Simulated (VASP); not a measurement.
# Relaxed cell of TaC (Tantalcarbide): a test of cutoff and mesh

Aim: test the relaxed volume of TaC (Tantalcarbide) against cutoff and mesh. The starting structure is a measured crystal structure from the Crystallography Open Database. The first relaxation on each setting starts from this cell expanded by 3 % in volume.

Program: VASP 6.6.1. Level of theory: Kohn-Sham DFT with plane waves and PAW; PBEsol. Results are calculated unless marked as measured.

### 1. The starting structure

The structure is cubic, space group Fm-3m (No. 225). Conventional cell: a = 4.454 Å, b = 4.454 Å, c = 4.454 Å, α = 90.00°, β = 90.00°, γ = 90.00°. Nearest to Ta lie 6 C at 2.23 Å. C has 6 Ta at 2.23 Å nearest. Farther neighbours are not listed.

### 2. Reference relaxation

This run starts from the cell of an earlier relaxation, which isn't shown; the restart sets up the plane waves anew.

Input file INCAR:

```
SYSTEM = TaC
PREC = Accurate
ENCUT = 520
EDIFF = 1E-06
NELM = 100
ISMEAR = 1
SIGMA = 0.15
LREAL = .FALSE.
ALGO = Normal
GGA = PS
NBANDS = 13
LASPH = .TRUE.
LORBIT = 11
LWAVE = .FALSE.
LCHARG = .FALSE.
KPAR = 8
IBRION = 2
NSW = 50
ISIF = 3
EDIFFG = -0.006
```

Input file POSCAR:

```
TaC
1.0
    0.0000000000      2.2219009887      2.2219009887
    2.2219009887      0.0000000000      2.2219009887
    2.2219009887      2.2219009887      0.0000000000
Ta C
1 1
Direct
    0.0000000000      0.0000000000      0.0000000000
    0.5000000000      0.5000000000      0.5000000000
```

Input file KPOINTS:

```
Automatic mesh
0
Gamma
18 18 18
0 0 0
```

Potentials, in the order of the species: Ta_pv and C (PBE family, release 64).

Launch:

```
> mpirun -np 8 vasp_std
```

Log:

```text
[banner, memory and clock lines left out]
running    8 mpi-ranks, on    1 nodes
 distrk:  each k-point on    1 cores,    8 groups
 distr:  one band on    1 cores,    1 groups

 POSCAR found type information on POSCAR TaC
 POSCAR found :  2 types and       2 ions
|                                                                             |
|           W    W    AA    RRRRR   N    N  II  N    N   GGGG   !!!           |
|           W    W   A  A   R    R  NN   N  II  NN   N  G    G  !!!           |
|           W    W  A    A  R    R  N N  N  II  N N  N  G       !!!           |
|           W WW W  AAAAAA  RRRRR   N  N N  II  N  N N  G  GGG   !            |
|           WW  WW  A    A  R   R   N   NN  II  N   NN  G    G                |
|           W    W  A    A  R    R  N    N  II  N    N   GGGG   !!!           |
|                                                                             |
|     For optimal performance we recommend to set                             |
|       NCORE = 2 up to number-of-cores-per-socket                            |
|     NCORE specifies how many cores store one orbital (NPAR=cpu/NCORE).      |
|     This setting can greatly improve the performance of VASP for DFT.       |
|     The default, NCORE=1 might be grossly inefficient on modern             |
|     multi-core architectures or massively parallel machines. Do your        |
|     Unfortunately you need to use the default for GW and RPA                |
|     calculations (for HF NCORE is supported but not extensively tested      |
|     yet).                                                                   |
|                                                                             |

|                                                                             |
|               ----> ADVICE to this user running VASP <----                  |
|                                                                             |
|     You enforced a specific xc type in the INCAR file but a different       |
|     [... a line on the potential file left out ...]
|     I HOPE YOU KNOW WHAT YOU ARE DOING!                                     |
|                                                                             |

 LDA part: xc-table for (Slater+PW92), standard interpolation
 POSCAR, INCAR and KPOINTS ok, starting setup
 FFT: planning ... GRIDC
 FFT: planning ... GRID_SOFT
 FFT: planning ... GRID
 WAVECAR not read
 entering main loop
       N       E                     dE             d eps       ncg     rms          rms(c)
DAV:   1     0.798965020141E+02    0.79897E+02   -0.79659E+03  5086   0.113E+03
DAV:   2    -0.239441062683E+02   -0.10384E+03   -0.99020E+02  6188   0.298E+02
DAV:   3    -0.267533551934E+02   -0.28092E+01   -0.27849E+01  6111   0.446E+01
DAV:   4    -0.267732948274E+02   -0.19940E-01   -0.19931E-01  5696   0.400E+00
DAV:   5    -0.267734202802E+02   -0.12545E-03   -0.12545E-03  6093   0.293E-01    0.252E+01
DAV:   6    -0.235911093119E+02    0.31823E+01   -0.83571E+00  5882   0.260E+01    0.952E+00
DAV:   7    -0.235521136221E+02    0.38996E-01   -0.41259E-01  5930   0.493E+00    0.607E+00
DAV:   8    -0.235229794033E+02    0.29134E-01   -0.10297E-01  5985   0.243E+00    0.108E+00
DAV:   9    -0.235183835369E+02    0.45959E-02   -0.13049E-02  5915   0.724E-01    0.123E-01
DAV:  10    -0.235183537117E+02    0.29825E-04   -0.83767E-04  6364   0.348E-01    0.498E-02
DAV:  11    -0.235182883528E+02    0.65359E-04   -0.10489E-04  5955   0.978E-02    0.115E-02
DAV:  12    -0.235182880111E+02    0.34166E-06   -0.16043E-05  6185   0.337E-02    0.462E-03
DAV:  13    -0.235182874653E+02    0.54584E-06   -0.42206E-07  2835   0.648E-03
   1 F= -.23518287E+02 E0= -.23517505E+02  d E =-.235183E+02
 curvature:   0.00 expect dE= 0.000E+00 dE for cont linesearch  0.000E+00
 trial: gam= 0.00000 g(F)=  0.000E+00 g(S)=  0.214E-05 ort = 0.000E+00 (trialstep = 0.100E+01)
 search vector abs. value=  0.214E-05
 reached required accuracy - stopping structural energy minimisation
```

The job ended after 4 s (8 MPI ranks of Intel Xeon 6975P-C (Granite Rapids), shared host; peak memory 1.4 GiB).

The logs omit lines about the potential files and the build; timing stands in the text.

From OUTCAR (step 2):

```text
ion  position               nearest neighbor table
   1  0.000  0.000  0.000-   2 2.22   2 2.22   2 2.22   2 2.22   2 2.22   2 2.22
   2  0.500  0.500  0.500-   1 2.22   1 2.22   1 2.22   1 2.22   1 2.22   1 2.22

  LATTYP: Found a face centered cubic cell.
 ALAT       =     4.4438019774

 Subroutine GETGRP returns: Found 48 space group operations
 (whereof 48 operations were pure point group operations)

The static configuration has the point symmetry O_h .

 Found    195 irreducible k-points:

   k-points           NKPTS =    195   k-points in BZ     NKDIM =    195   number of bands    NBANDS=     13

   dimension x,y,z NGX =    24 NGY =   24 NGZ =   24
   dimension x,y,z NGXF=    48 NGYF=   48 NGZF=   48

   ENCUT  =  520.0 eV  38.22 Ry    6.18 a.u.   5.84  5.84  5.84*2*pi/ulx,y,z

   NELECT =      15.0000    total number of electrons

 k-points in reciprocal lattice and weights: Automatic mesh
   0.00000000  0.00000000  0.00000000       0.000
   0.05555556  0.00000000  0.00000000       0.001
   0.11111111  0.00000000  0.00000000       0.001
   0.16666667  0.00000000  0.00000000       0.001
   0.22222222  0.00000000  0.00000000       0.001
   0.27777778  0.00000000  0.00000000       0.001
   0.33333333  0.00000000  0.00000000       0.001
   0.38888889  0.00000000  0.00000000       0.001
   0.44444444  0.00000000  0.00000000       0.001
[...]
-0.27777778  0.44444444  0.22222222       0.004
  -0.27777778  0.50000000  0.22222222       0.002

 average (electrostatic) potential at core
       1 -34.9117       2 -46.8374

 E-fermi :   8.2979

 k-point     1 :       0.0000    0.0000    0.0000
  band No.  band energies     occupation
    ...
      6       6.9448      2.00000
      7       6.9448      2.00000
      8       7.8781      2.00055
      9       7.8781      2.00055
     10       7.8781      2.00055
     11       8.9649     -0.00000
     12       8.9649     -0.00000
     13      15.0183      0.00000

 k-point     2 :       0.0556    0.0000    0.0000
  band No.  band energies     occupation
    ...
      6       6.7748      2.00000
      7       6.7748      2.00000
      8       7.4966      2.00000
      9       7.4966      2.00000
     10       8.1762      1.98592
     11       9.6926     -0.00000
     12       9.6926     -0.00000
     13      15.1904      0.00000

 k-point     3 :       0.1111    0.0000    0.0000
  band No.  band energies     occupation
    ...
      5       5.5714      2.00000
      6       6.0509      2.00000
      7       6.0509      2.00000
      8       7.5531      2.00000
      9       7.5531      2.00000
     10       8.5582     -0.03409
     11      10.8815     -0.00000
     12      10.8815     -0.00000
     13      15.6524      0.00000

  Total       -0.0054443     -0.0054443     -0.0054443      0.0000000      0.0000000     -0.0000000
  in kB       -0.3976009     -0.3976009     -0.3976009      0.0000000      0.0000000     -0.0000000
  external PRESSURE =      -0.3976009 kB  Pullay stress =       0.0000000 kB

  energy-cutoff  :      520.00
  volume of cell :       21.94
      direct lattice vectors                 reciprocal lattice vectors
     0.000000000  2.221900989  2.221900989    -0.225032530  0.225032530  0.225032530
     2.221900989  0.000000000  2.221900989     0.225032530 -0.225032530  0.225032530
     2.221900989  2.221900989  0.000000000     0.225032530  0.225032530 -0.225032530

 POSITION                                       TOTAL-FORCE (eV/Angst)
 -----------------------------------------------------------------------------------
      0.00000      0.00000      0.00000         0.000000      0.000000      0.000000
      2.22190      2.22190      2.22190         0.000000      0.000000      0.000000
 -----------------------------------------------------------------------------------
    total drift:                                0.000000     -0.000000     -0.000000

  FREE ENERGIE OF THE ION-ELECTRON SYSTEM (eV)
  ---------------------------------------------------
  free  energy   TOTEN  =       -23.5182874653 eV

  energy  without entropy=      -23.5159403101  energy(sigma->0) =      -23.51750508

 reached required accuracy - stopping structural energy minimisation

 total charge
# of ion       s       p       d       tot
------------------------------------------
    1        0.304   6.280   2.411   8.995
    2        0.860   1.578   0.000   2.438
--------------------------------------------------
tot          1.164   7.858   2.411  11.433

[... 3 further parts left out ...]
```

This run has no spin polarisation. Its electron count is odd, so without a moment it is a metal by construction. The PAW data sets were made with PBE, which is usual practice but a small mismatch for other functionals. The run keeps the 48 symmetry operations of its start, so it cannot find a distortion of lower symmetry.

The reference relaxation ends at 10.969 Å³ an atom. Pressures at 0.985 and 1.015 times this volume, from two more relaxations that aren't shown, give a bulk modulus of 345.1 GPa.

### 3. Relaxation with a cutoff of 400 eV

Against step 2 the input has ENCUT = 400. This run starts from the cell of an earlier relaxation, which isn't shown; the restart sets up the plane waves anew.

INCAR: that of step 2 with these lines changed.

```diff
@@ -2,3 +2,3 @@
 PREC = Accurate
-ENCUT = 520
+ENCUT = 400
 EDIFF = 1E-06
```

Input file POSCAR:

```
TaC
1.0
    0.0000000000      2.2201817202      2.2201817202
    2.2201817202      0.0000000000      2.2201817202
    2.2201817202      2.2201817202      0.0000000000
Ta C
1 1
Direct
    0.0000000000      0.0000000000      0.0000000000
    0.5000000000      0.5000000000      0.5000000000
```

KPOINTS is that of step 2.

Launch:

```
> mpirun -np 8 vasp_std
```

Log:

```text
[banner, memory and clock lines left out]
running    8 mpi-ranks, on    1 nodes
[...]
[... a notice as in an earlier step ...]

 [... a notice as in an earlier step ...]

 LDA part: xc-table for (Slater+PW92), standard interpolation
 POSCAR, INCAR and KPOINTS ok, starting setup
[...]
entering main loop
       N       E                     dE             d eps       ncg     rms          rms(c)
DAV:   1     0.665654794130E+02    0.66565E+02   -0.69377E+03  5091   0.930E+02
DAV:   2    -0.244064281600E+02   -0.90972E+02   -0.86933E+02  6190   0.266E+02
DAV:   3    -0.267431170834E+02   -0.23367E+01   -0.23200E+01  6121   0.399E+01
DAV:   4    -0.267572165396E+02   -0.14099E-01   -0.14096E-01  5663   0.339E+00
[...]
DAV:  11    -0.235229016863E+02    0.62095E-04   -0.97076E-05  5945   0.941E-02    0.123E-02
DAV:  12    -0.235229010267E+02    0.65956E-06   -0.15824E-05  6180   0.331E-02    0.454E-03
DAV:  13    -0.235229005374E+02    0.48931E-06   -0.43851E-07  2825   0.650E-03
[...]
DAV:   3    -0.235227901755E+02    0.13041E-03   -0.22193E-04  5920   0.144E-01    0.217E-02
DAV:   4    -0.235227812677E+02    0.89078E-05   -0.26427E-05  6155   0.590E-02    0.153E-02
DAV:   5    -0.235227830254E+02   -0.17577E-05   -0.15640E-06  5966   0.115E-02    0.182E-03
DAV:   6    -0.235227830040E+02    0.21374E-07   -0.96277E-08  2615   0.271E-03
   2 F= -.23522783E+02 E0= -.23522003E+02  d E =0.117533E-03
 trial-energy change:    0.000118  1 .order    0.000119   -0.000155    0.000392
 step:   0.2835(harm=  0.2835)  dis= 0.00000  next Energy=   -23.522923 (dE=-0.220E-04)
[...]
N       E                     dE             d eps       ncg     rms          rms(c)
DAV:   1    -0.235232736455E+02   -0.49062E-03   -0.11289E-02  5095   0.134E+00    0.220E-01
DAV:   2    -0.235229977914E+02    0.27585E-03   -0.37003E-04  6045   0.234E-01    0.758E-02
DAV:   3    -0.235229294314E+02    0.68360E-04   -0.11359E-04  5920   0.102E-01    0.159E-02
DAV:   4    -0.235229233991E+02    0.60323E-05   -0.13974E-05  6155   0.429E-02    0.109E-02
DAV:   5    -0.235229227651E+02    0.63395E-06   -0.74083E-07  4245   0.835E-03
   3 F= -.23522923E+02 E0= -.23522142E+02  d E =-.222277E-04
[...]
reached required accuracy - stopping structural energy minimisation
```

Elapsed: 9.6 s, on 8 MPI ranks; peak memory 1.3 GiB.

From OUTCAR (step 3):

```text
  Total        0.0016870      0.0016870      0.0016870     -0.0000000      0.0000000      0.0000000
  in kB        0.1236079      0.1236079      0.1236079     -0.0000000      0.0000000      0.0000000
  external PRESSURE =       0.1236079 kB  Pullay stress =       0.0000000 kB

 POSITION                                       TOTAL-FORCE (eV/Angst)
 -----------------------------------------------------------------------------------
      0.00000      0.00000      0.00000         0.000000     -0.000000     -0.000000
      2.21948      2.21948      2.21948        -0.000000      0.000000      0.000000
 -----------------------------------------------------------------------------------
    total drift:                                0.000000     -0.000000      0.000000

  FREE ENERGIE OF THE ION-ELECTRON SYSTEM (eV)
  ---------------------------------------------------
  free  energy   TOTEN  =       -23.5229227651 eV

  energy  without entropy=      -23.5205804527  energy(sigma->0) =      -23.52214199

[... 2 parts as in an earlier step ...]

[... 2 further parts left out ...]
[key lines of the parts left out:]
E-fermi :   8.3321
```

With a cutoff of 400 eV the cell ends at 10.933 Å³ an atom, -0.33 % from the reference; the bulk modulus is 348.0 GPa against 345.1 GPa.

### 4. Relaxation with a 10×10×10 mesh

Against step 2 the input has a 10×10×10 mesh. This run starts from the cell of an earlier relaxation, which isn't shown; the restart sets up the plane waves anew.

INCAR: that of step 3 with these lines changed.

```diff
@@ -2,3 +2,3 @@
 PREC = Accurate
-ENCUT = 400
+ENCUT = 520
 EDIFF = 1E-06
```

Input file POSCAR:

```
TaC
1.0
    0.0000000000      2.2215048976      2.2215048976
    2.2215048976      0.0000000000      2.2215048976
    2.2215048976      2.2215048976      0.0000000000
Ta C
1 1
Direct
    0.0000000000      0.0000000000      0.0000000000
    0.5000000000      0.5000000000      0.5000000000
```

Input file KPOINTS:

```
Automatic mesh
0
Gamma
10 10 10
0 0 0
```

Launch:

```
> mpirun -np 8 vasp_std
```

Log:

```text
[... set-up lines as in an earlier step ...]
 entering main loop
       N       E                     dE             d eps       ncg     rms          rms(c)
DAV:   1     0.783711234356E+02    0.78371E+02   -0.79808E+03  1222   0.113E+03
DAV:   2    -0.242132812662E+02   -0.10258E+03   -0.97880E+02  1480   0.294E+02
DAV:   3    -0.267551726577E+02   -0.25419E+01   -0.25191E+01  1492   0.423E+01
DAV:   4    -0.267721353540E+02   -0.16963E-01   -0.16955E-01  1342   0.378E+00
[...]
DAV:  10    -0.235325893462E+02    0.44773E-04   -0.68991E-04  1532   0.313E-01    0.312E-02
DAV:  11    -0.235325704898E+02    0.18856E-04   -0.39196E-05  1467   0.638E-02    0.844E-03
DAV:  12    -0.235325701786E+02    0.31125E-06   -0.56324E-06  1377   0.205E-02
   1 F= -.23532570E+02 E0= -.23533031E+02  d E =-.235326E+02
[...]
reached required accuracy - stopping structural energy minimisation
```

Wall time 2.6 s (8 MPI ranks); peak memory 1.1 GiB.

From OUTCAR (step 4):

```text
  Total       -0.0053770     -0.0053770     -0.0053770      0.0000000     -0.0000000      0.0000000
  in kB       -0.3928992     -0.3928992     -0.3928992      0.0000000     -0.0000000      0.0000000
  external PRESSURE =      -0.3928992 kB  Pullay stress =       0.0000000 kB

 POSITION                                       TOTAL-FORCE (eV/Angst)
 -----------------------------------------------------------------------------------
      0.00000      0.00000      0.00000         0.000000      0.000000      0.000000
      2.22150      2.22150      2.22150         0.000000     -0.000000     -0.000000
 -----------------------------------------------------------------------------------
    total drift:                                0.000000     -0.000000     -0.000000

  FREE ENERGIE OF THE ION-ELECTRON SYSTEM (eV)
  ---------------------------------------------------
  free  energy   TOTEN  =       -23.5325701786 eV

  energy  without entropy=      -23.5339521909  energy(sigma->0) =      -23.53303085

[... 1 part as in an earlier step ...]

[... 3 further parts left out ...]
[key lines of the parts left out:]
E-fermi :   8.2264
```

With a 10×10×10 mesh the cell ends at 10.963 Å³ an atom, -0.05 % from the reference; the bulk modulus is 345.8 GPa against 345.1 GPa.

(Continued in part 2 of 2.)

[Lines on the potential files, build, host, timing and source positions are cut from VASP's logs without a mark.]

[Logs are printed without paths, hosts, clocks, repeated set-up lines and the standing remarks that a program may print on its own settings, such as how far it seeks lower states.]

[Hosts, paths, dates, database ids (printed as entryN), source tags and the programs' standing remarks are cut or masked in the printed files.]
